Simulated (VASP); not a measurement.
# SrLi2SnS4 (I-42m) in VASP: a series of runs, part 3 of 3

VASP 6.6.1.

## 4. Single point, PBEsol

INCAR

```
PREC     = Accurate       # precision mode
ENCUT    = 520            # plane-wave cutoff, eV
EDIFF    = 1E-6           # SCF threshold, eV
ISMEAR   = 0              # smearing method
SIGMA    = 0.01           # smearing width, eV
LREAL    = False          # projectors in reciprocal space
LASPH    = True           # aspherical terms in the spheres
NELM     = 100            # most SCF steps
ALGO     = Normal         # electronic algorithm
ISIF     = 2              # what is computed and relaxed
LWAVE    = False          # write WAVECAR
LCHARG   = False          # write CHGCAR
GGA      = PS             # functional
NBANDS   = 37             # bands
LUSENCCL = False
```

KPOINTS

```
regular mesh
0
Gamma
  4 4 4
```

POSCAR

```
SrLi2SnS4
1.0
   -3.3295000000      3.3295000000      3.9590000000
    3.3295000000     -3.3295000000      3.9590000000
    3.3295000000      3.3295000000     -3.9590000000
Li Sr Sn S
2 1 1 4
Direct
    0.2500000000      0.7500000000      0.5000000000
    0.7500000000      0.2500000000      0.5000000000
    0.5000000000      0.5000000000      0.0000000000
    0.0000000000      0.0000000000      0.0000000000
    0.0352600000      0.0352600000      0.4132000000
    0.9647400000      0.3779400000      0.0000000000
    0.6220600000      0.6220600000      0.5868000000
    0.3779400000      0.9647400000      0.0000000000
```

Potentials or basis: VASP PAW PBE potentials, release 64 (Li_sv, Sr_sv, Sn_d, S).

On the command line:

```
$ cat potpaw_PBE.64/Li_sv/POTCAR potpaw_PBE.64/Sr_sv/POTCAR potpaw_PBE.64/Sn_d/POTCAR potpaw_PBE.64/S/POTCAR > POTCAR
$ mpirun -np 1 vasp_std > vasp.out
```

OUTCAR:

```text
PREC = Accurate
   ENCUT = 520
   EDIFF = 1E-6
   ISMEAR = 0
   LREAL = False
   LASPH = True
   NELM = 100
   ISIF = 2
   GGA = PS

 ion  position               nearest neighbor table
   1  0.250  0.750  0.500-   5 2.47   8 2.47   7 2.47   6 2.47
   2  0.750  0.250  0.500-   5 2.47   6 2.47   7 2.47   8 2.47
   3  0.500  0.500  0.000-   7 3.08   6 3.08   8 3.08   5 3.08   5 3.25   7 3.25   8 3.25   6 3.25
                             4 3.96   4 3.96
   4  0.000  0.000  0.000-   5 2.37   7 2.37   6 2.37   8 2.37   3 3.96   3 3.96
   5  0.035  0.035  0.413-   4 2.37   2 2.47   1 2.47   3 3.08   3 3.25
   6  0.965  0.378  0.000-   4 2.37   2 2.47   1 2.47   3 3.08   3 3.25
   7  0.622  0.622  0.587-   4 2.37   2 2.47   1 2.47   3 3.08   3 3.25
   8  0.378  0.965  0.000-   4 2.37   1 2.47   2 2.47   3 3.08   3 3.25

  LATTYP: Found a body centered tetragonal cell.
 ALAT       =     6.6590000000
 C/A-ratio  =     1.1890674275

  Lattice vectors:

 A1 = (  -3.3295000000,   3.3295000000,   3.9590000000)
 A2 = (   3.3295000000,  -3.3295000000,   3.9590000000)
 A3 = (   3.3295000000,   3.3295000000,  -3.9590000000)

Analysis of symmetry for initial positions (statically):
=====================================================================
 Subroutine PRICEL returns:
 Original cell was already a primitive cell.

 Routine SETGRP: Setting up the symmetry group for a
 body centered tetragonal supercell.

 Subroutine GETGRP returns: Found  8 space group operations
 (whereof  8 operations were pure point group operations)
 out of a pool of 16 trial point group operations.

The static configuration has the point symmetry D_2d.

Analysis of symmetry for dynamics (positions and initial velocities):
=====================================================================
 Subroutine PRICEL returns:
 Original cell was already a primitive cell.

 Routine SETGRP: Setting up the symmetry group for a
 body centered tetragonal supercell.

 Subroutine GETGRP returns: Found  8 space group operations
 (whereof  8 operations were pure point group operations)
 out of a pool of 16 trial point group operations.

The dynamic configuration has the point symmetry D_2d.

 Subroutine INISYM returns: Found  8 space group operations
 (whereof  8 operations are pure point group operations),
 and found     1 'primitive' translations

----------------------------------------------------------------------------------------

                                     Primitive cell

  volume of cell :     175.5511

  direct lattice vectors                    reciprocal lattice vectors
    -3.329500000  3.329500000  3.959000000     0.000000000  0.150172699  0.126294519
     3.329500000 -3.329500000  3.959000000     0.150172699  0.000000000  0.126294519
     3.329500000  3.329500000 -3.959000000     0.150172699  0.150172699  0.000000000

  length of vectors
     6.151814488  6.151814488  6.151814488     0.196219634  0.196219634  0.212376267

  position of ions in fractional coordinates (direct lattice)
     0.250000000  0.750000000  0.500000000
[... 52 lines left out ...]
 -0.250000  0.250000  0.000000      4.000000
  0.500000  0.500000  0.000000      2.000000
  0.250000  0.250000  0.250000      2.000000
 -0.250000  0.250000  0.250000      4.000000
  0.500000  0.500000  0.250000      4.000000
 -0.250000  0.500000  0.250000      8.000000
 -0.250000 -0.250000  0.250000      2.000000
  0.500000  0.500000  0.500000      1.000000
   k-points           NKPTS =     13   k-points in BZ     NKDIM =     13   number of bands    NBANDS=     37
   number of dos      NEDOS =    301   number of ions     NIONS =      8
   total plane-waves  NPLWV = 110592
   dimension x,y,z NGX =    48 NGY =   48 NGZ =   48
   dimension x,y,z NGXF=    96 NGYF=   96 NGZF=   96
   ions per type =               2   1   1   4
   NGX,Y,Z   is equivalent  to a cutoff of  12.97, 12.97, 12.97 a.u.
   NGXF,Y,Z  is equivalent  to a cutoff of  25.94, 25.94, 25.94 a.u.
 SYSTEM =  unknown system
   PREC   = accura    normal or accurate (medium, high low for compatibility)
   ISTART =      0    job   : 0-new  1-cont  2-samecut
   ICHARG =      2    charge: 1-file 2-atom 10-const
   ISPIN  =      1    spin polarized calculation?
   LNONCOLLINEAR =      F non collinear calculations
   LSORBIT =      F    spin-orbit coupling
   LASPH  =      T    aspherical Exc in radial PAW
   ENCUT  =  520.0 eV  38.22 Ry    6.18 a.u.  11.44 11.44 11.44*2*pi/ulx,y,z
   NELM   =    100;   NELMIN=  2; NELMDL= -5     # of ELM steps
   EDIFF  = 0.1E-05   stopping-criterion for ELM
   LREAL  =      F    real-space projection
   EDIFFG = 0.1E-04   stopping-criterion for IOM
   NSW    =      0    number of steps for IOM
   IBRION =     -1    ionic relax: 0-MD 1-quasi-New 2-CG
   NFREE  =      0    steps in history (QN), initial steepest desc. (CG)
   ISIF   =      2    stress and relaxation
   ISYM   =      2    0-nonsym 1-usesym 2-fastsym
   POTIM  = 0.5000    time-step for ionic-motion
   TEBEG  =    0.0;   TEEND  =   0.0 temperature during run
   PSTRESS=    0.0 pullay stress
   NELECT =      54.0000    total number of electrons
   NUPDOWN=      -1.0000    fix difference up-down
   EMIN   =  10.00;   EMAX   =-10.00  energy-range for DOS
   EFERMI =   0.00;   METHOD = LEGACY
   ISMEAR =     0;   SIGMA  =   0.01  broadening in eV -4-tet -1-fermi 0-gaus
   EFERMI_NEDOS =   21; number of points for ismear=-14 and -15
   IALGO  =     38    algorithm
   IMIX   =      4    mixing-type and parameters
     AMIX     =   0.40;   BMIX     =  1.00
     AMIX_MAG =   1.60;   BMIX_MAG =  1.00
  volume/ion in A,a.u.               =      21.94       148.08
  Fermi-wavevector in a.u.,A,eV,Ry     =   1.105108  2.088352 16.616315  1.221265
  Thomas-Fermi vector in A             =   2.241591
   LORBIT       =      0    0 simple, 1 ext, 2 COOP (PROOUT), +10 PAW based schemes
   GGA     = PS    functional components
   LHFCALC =     F    Hartree Fock is set to
   AEXX    =    0.0000 exact exchange contribution
   IVDW    =     0    specifies the selected vdW correction
   LEPSILON=     F    determine dielectric tensor
   LRPA    =     F    only Hartree local field effects (RPA)
 non-spin polarized calculation
 Gauss-broadening in eV      SIGMA  =   0.01
  energy-cutoff  :      520.00
  volume of cell :      175.55
 maximum number of plane-waves:      4752
 NGX is ok and might be reduce to    48
   NGX = 23   NGY = 23   NGZ = 23

 number of electron      54.0000022 magnetization

 Free energy of the ion-electron system (eV)
  ---------------------------------------------------
  ext. energy  EPLUGINS =         0.00000000
  ---------------------------------------------------
  free energy    TOTEN  =       -37.56526744 eV

  energy without entropy =      -37.56526744  energy(sigma->0) =      -37.56526744

 E-fermi :   2.9776     XC(G=0):  -9.0872

 val. band max:        2.8163823926   @ k =   0.5000   0.5000   0.5000
 cond. band min:       5.3876563903   @ k =   0.5000   0.5000   0.5000
 fundamental gap:      2.5712739976
 Fermi energy:         2.9776428065

 k-point     1 :       0.0000    0.0000    0.0000
  band No.  band energies     occupation
      1     -41.0774      2.00000
      2     -41.0770      2.00000
      3     -31.1944      2.00000
      4     -18.0344      2.00000
      5     -18.0344      2.00000
      6     -18.0228      2.00000
[... 509 lines left out ...]
     36       9.3549      0.00000
     37       9.9171      0.00000

------------------------ aborting loop because EDIFF is reached ----------------------------------------

  FORCE on cell =-STRESS in cart. coord.  units (eV):
  Direction    XX          YY          ZZ          XY          YZ          ZX
  --------------------------------------------------------------------------------------
  -------------------------------------------------------------------------------------
  Total        0.2043043      0.2043043      0.2629011      0.0000000      0.0000000      0.0000000
  in kB        1.8645950      1.8645950      2.3993828      0.0000000      0.0000000      0.0000000
  external PRESSURE =       2.0428576 kB  Pullay stress =       0.0000000 kB

 VOLUME and BASIS-vectors are now :
 -----------------------------------------------------------------------------
  energy-cutoff  :      520.00
  volume of cell :      175.55
      direct lattice vectors                 reciprocal lattice vectors
    -3.329500000  3.329500000  3.959000000     0.000000000  0.150172699  0.126294519
     3.329500000 -3.329500000  3.959000000     0.150172699  0.000000000  0.126294519
     3.329500000  3.329500000 -3.959000000     0.150172699  0.150172699  0.000000000

 POSITION                                       TOTAL-FORCE (eV/Angst)
 -----------------------------------------------------------------------------------
      3.32950     -0.00000      1.97950        -0.000000      0.000000      0.000000
     -0.00000      3.32950      1.97950        -0.000000      0.000000      0.000000
      0.00000      0.00000      3.95900        -0.000000      0.000000      0.000000
      0.00000      0.00000      0.00000        -0.000000      0.000000      0.000000
      1.37575      1.37575     -1.35667         0.194628      0.194628     -0.226790
     -1.95375      1.95375      5.31567         0.194628     -0.194628      0.226790
      1.95375      1.95375      2.60233        -0.194628     -0.194628     -0.226790
      1.95375     -1.95375      5.31567        -0.194628      0.194628      0.226790
 -----------------------------------------------------------------------------------
    total drift:                               -0.000001     -0.000001     -0.000001

  FREE ENERGIE OF THE ION-ELECTRON SYSTEM (eV)
  ---------------------------------------------------
  free  energy   TOTEN  =       -37.5652674444 eV

  energy  without entropy=      -37.5652674444  energy(sigma->0) =      -37.56526744
```

Wall time 60 s (1 × NVIDIA H100 80GB with 1 thread of AMD EPYC 7R13 (Zen 3), shared host); peak memory 1.4 GiB.

What came out:

* Free energy: -37.5653 eV
* Largest force: 0.357 eV/Å
* Band gap on the k mesh: 2.57 eV

Forces on the atoms (eV/Å):
```
Li   0.000  0.000  0.000
Li   0.000  0.000  0.000
Sr   0.000  0.000  0.000
Sn   0.000  0.000  0.000
S    0.195  0.195 -0.227
S    0.195 -0.195  0.227
S   -0.195 -0.195 -0.227
S   -0.195  0.195  0.227
```

Caveat: the cutoff is under 1.25 times the usual one of these potentials, so pressure, stress and relaxed cells hold a basis-set (Pulay) error; the PAW data sets were made with another functional, which shifts forces and pressure a little; spin-orbit coupling is left out, which moves the levels of the heavy elements. A k mesh can miss the band edges.

## 5. Single point, r2SCAN

POSCAR is that of step 4.

INCAR.step1

```
PREC     = Accurate       # precision mode
ENCUT    = 520            # plane-wave cutoff, eV
ISMEAR   = 0              # smearing method
SIGMA    = 0.01           # smearing width, eV
LREAL    = False          # projectors in reciprocal space
LASPH    = True           # aspherical terms in the spheres
NELM     = 60             # most SCF steps
NBANDS   = 37             # bands
GGA      = PE             # functional
ALGO     = Normal         # electronic algorithm
EDIFF    = 1E-4           # SCF threshold, eV
LWAVE    = True           # write WAVECAR
LCHARG   = False          # write CHGCAR
LUSENCCL = False
```

INCAR.step2

```
PREC     = Accurate       # precision mode
ENCUT    = 520            # plane-wave cutoff, eV
EDIFF    = 1E-6           # SCF threshold, eV
ISMEAR   = 0              # smearing method
SIGMA    = 0.01           # smearing width, eV
LREAL    = False          # projectors in reciprocal space
LASPH    = True           # aspherical terms in the spheres
NELM     = 60             # most SCF steps
ALGO     = Normal         # electronic algorithm
ISIF     = 2              # what is computed and relaxed
LWAVE    = False          # write WAVECAR
LCHARG   = True           # write CHGCAR
METAGGA  = R2SCAN         # meta-GGA
LMIXTAU  = True         
LELF     = True           # ELF
LVHAR    = True         
NBANDS   = 37             # bands
ISTART   = 1            
LUSENCCL = False
```

KPOINTS is that of step 4.

On the command line:

```
$ cat potpaw_PBE.64/Li_sv/POTCAR potpaw_PBE.64/Sr_sv/POTCAR potpaw_PBE.64/Sn_d/POTCAR potpaw_PBE.64/S/POTCAR > POTCAR
$ cp INCAR.step1 INCAR
$ mpirun -np 1 vasp_std > vasp.out
$ cp INCAR.step2 INCAR
$ mpirun -np 1 vasp_std > vasp.out
```

Wall time 2.2 min (1 × NVIDIA H100 80GB with 1 thread of AMD EPYC 7R13 (Zen 3), shared host); peak memory 1.4 GiB.

It converged, with:

| Quantity | Value |
| --- | --- |
| Free energy | -88.1074 eV |
| Largest force | 0.235 eV/Å |
| Band gap on the k mesh | 3.10 eV |

Forces on the atoms (eV/Å):
```
Li   0.000  0.000  0.000
Li   0.000  0.000  0.000
Sr   0.000  0.000  0.000
Sn   0.000  0.000  0.000
S    0.137  0.137 -0.133
S    0.137 -0.137  0.133
S   -0.137 -0.137 -0.133
S   -0.137  0.137  0.133
```

Levels at points of the mesh, in eV from the valence-band top:
```
           k point  band 25  band 26  band 27  band 28  band 29  band 30
(0.00, 0.00, 0.00)    -0.46    -0.37    -0.37     3.27     4.35     5.18
(0.50, 0.00, 0.00)    -0.90    -0.66    -0.48     3.49     4.27     5.37
(0.50, 0.50, 0.00)    -1.08    -1.05    -0.51     3.62     4.81     5.15
(0.50, 0.50, 0.50)    -0.48    -0.48     0.00     3.10     4.68     4.68
```

Caveat: the cutoff is under 1.25 times the usual one of these potentials, so pressure, stress and relaxed cells hold a basis-set (Pulay) error; the PAW data sets were made with another functional, which shifts forces and pressure a little; spin-orbit coupling is left out, which moves the levels of the heavy elements. A k mesh can miss the band edges.

## 6. The runs side by side

```tsv
level	potentials or basis	gap on the mesh (eV)	largest force (eV/Å)
PBE	VASP PAW PBE potentials, release 64 (Li_sv, Sr_sv, Sn_d, S)	2.68	0.46
LDA	VASP PAW LDA potentials, release 64 (Li_sv, Sr_sv, Sn_d, S)	2.48	0.30
PBEsol	VASP PAW PBE potentials, release 64 (Li_sv, Sr_sv, Sn_d, S)	2.57	0.36
r2SCAN	VASP PAW PBE potentials, release 64 (Li_sv, Sr_sv, Sn_d, S)	3.10	0.23
```

Alike in all rows: task single point; no spin polarisation; cell as given; k mesh 4 × 4 × 4; cutoff (eV) 520; smearing gaussian 0.01 eV.

Caveats: the cutoff is under 1.25 times the usual one of these potentials, so pressure, stress and relaxed cells hold a basis-set (Pulay) error; spin-orbit coupling is left out, which moves the levels of the heavy elements; the PAW data sets were made with another functional, which shifts forces and pressure a little (at least some runs).

Total energies depend on the potentials used, so only differences within one code and one set of settings carry meaning.
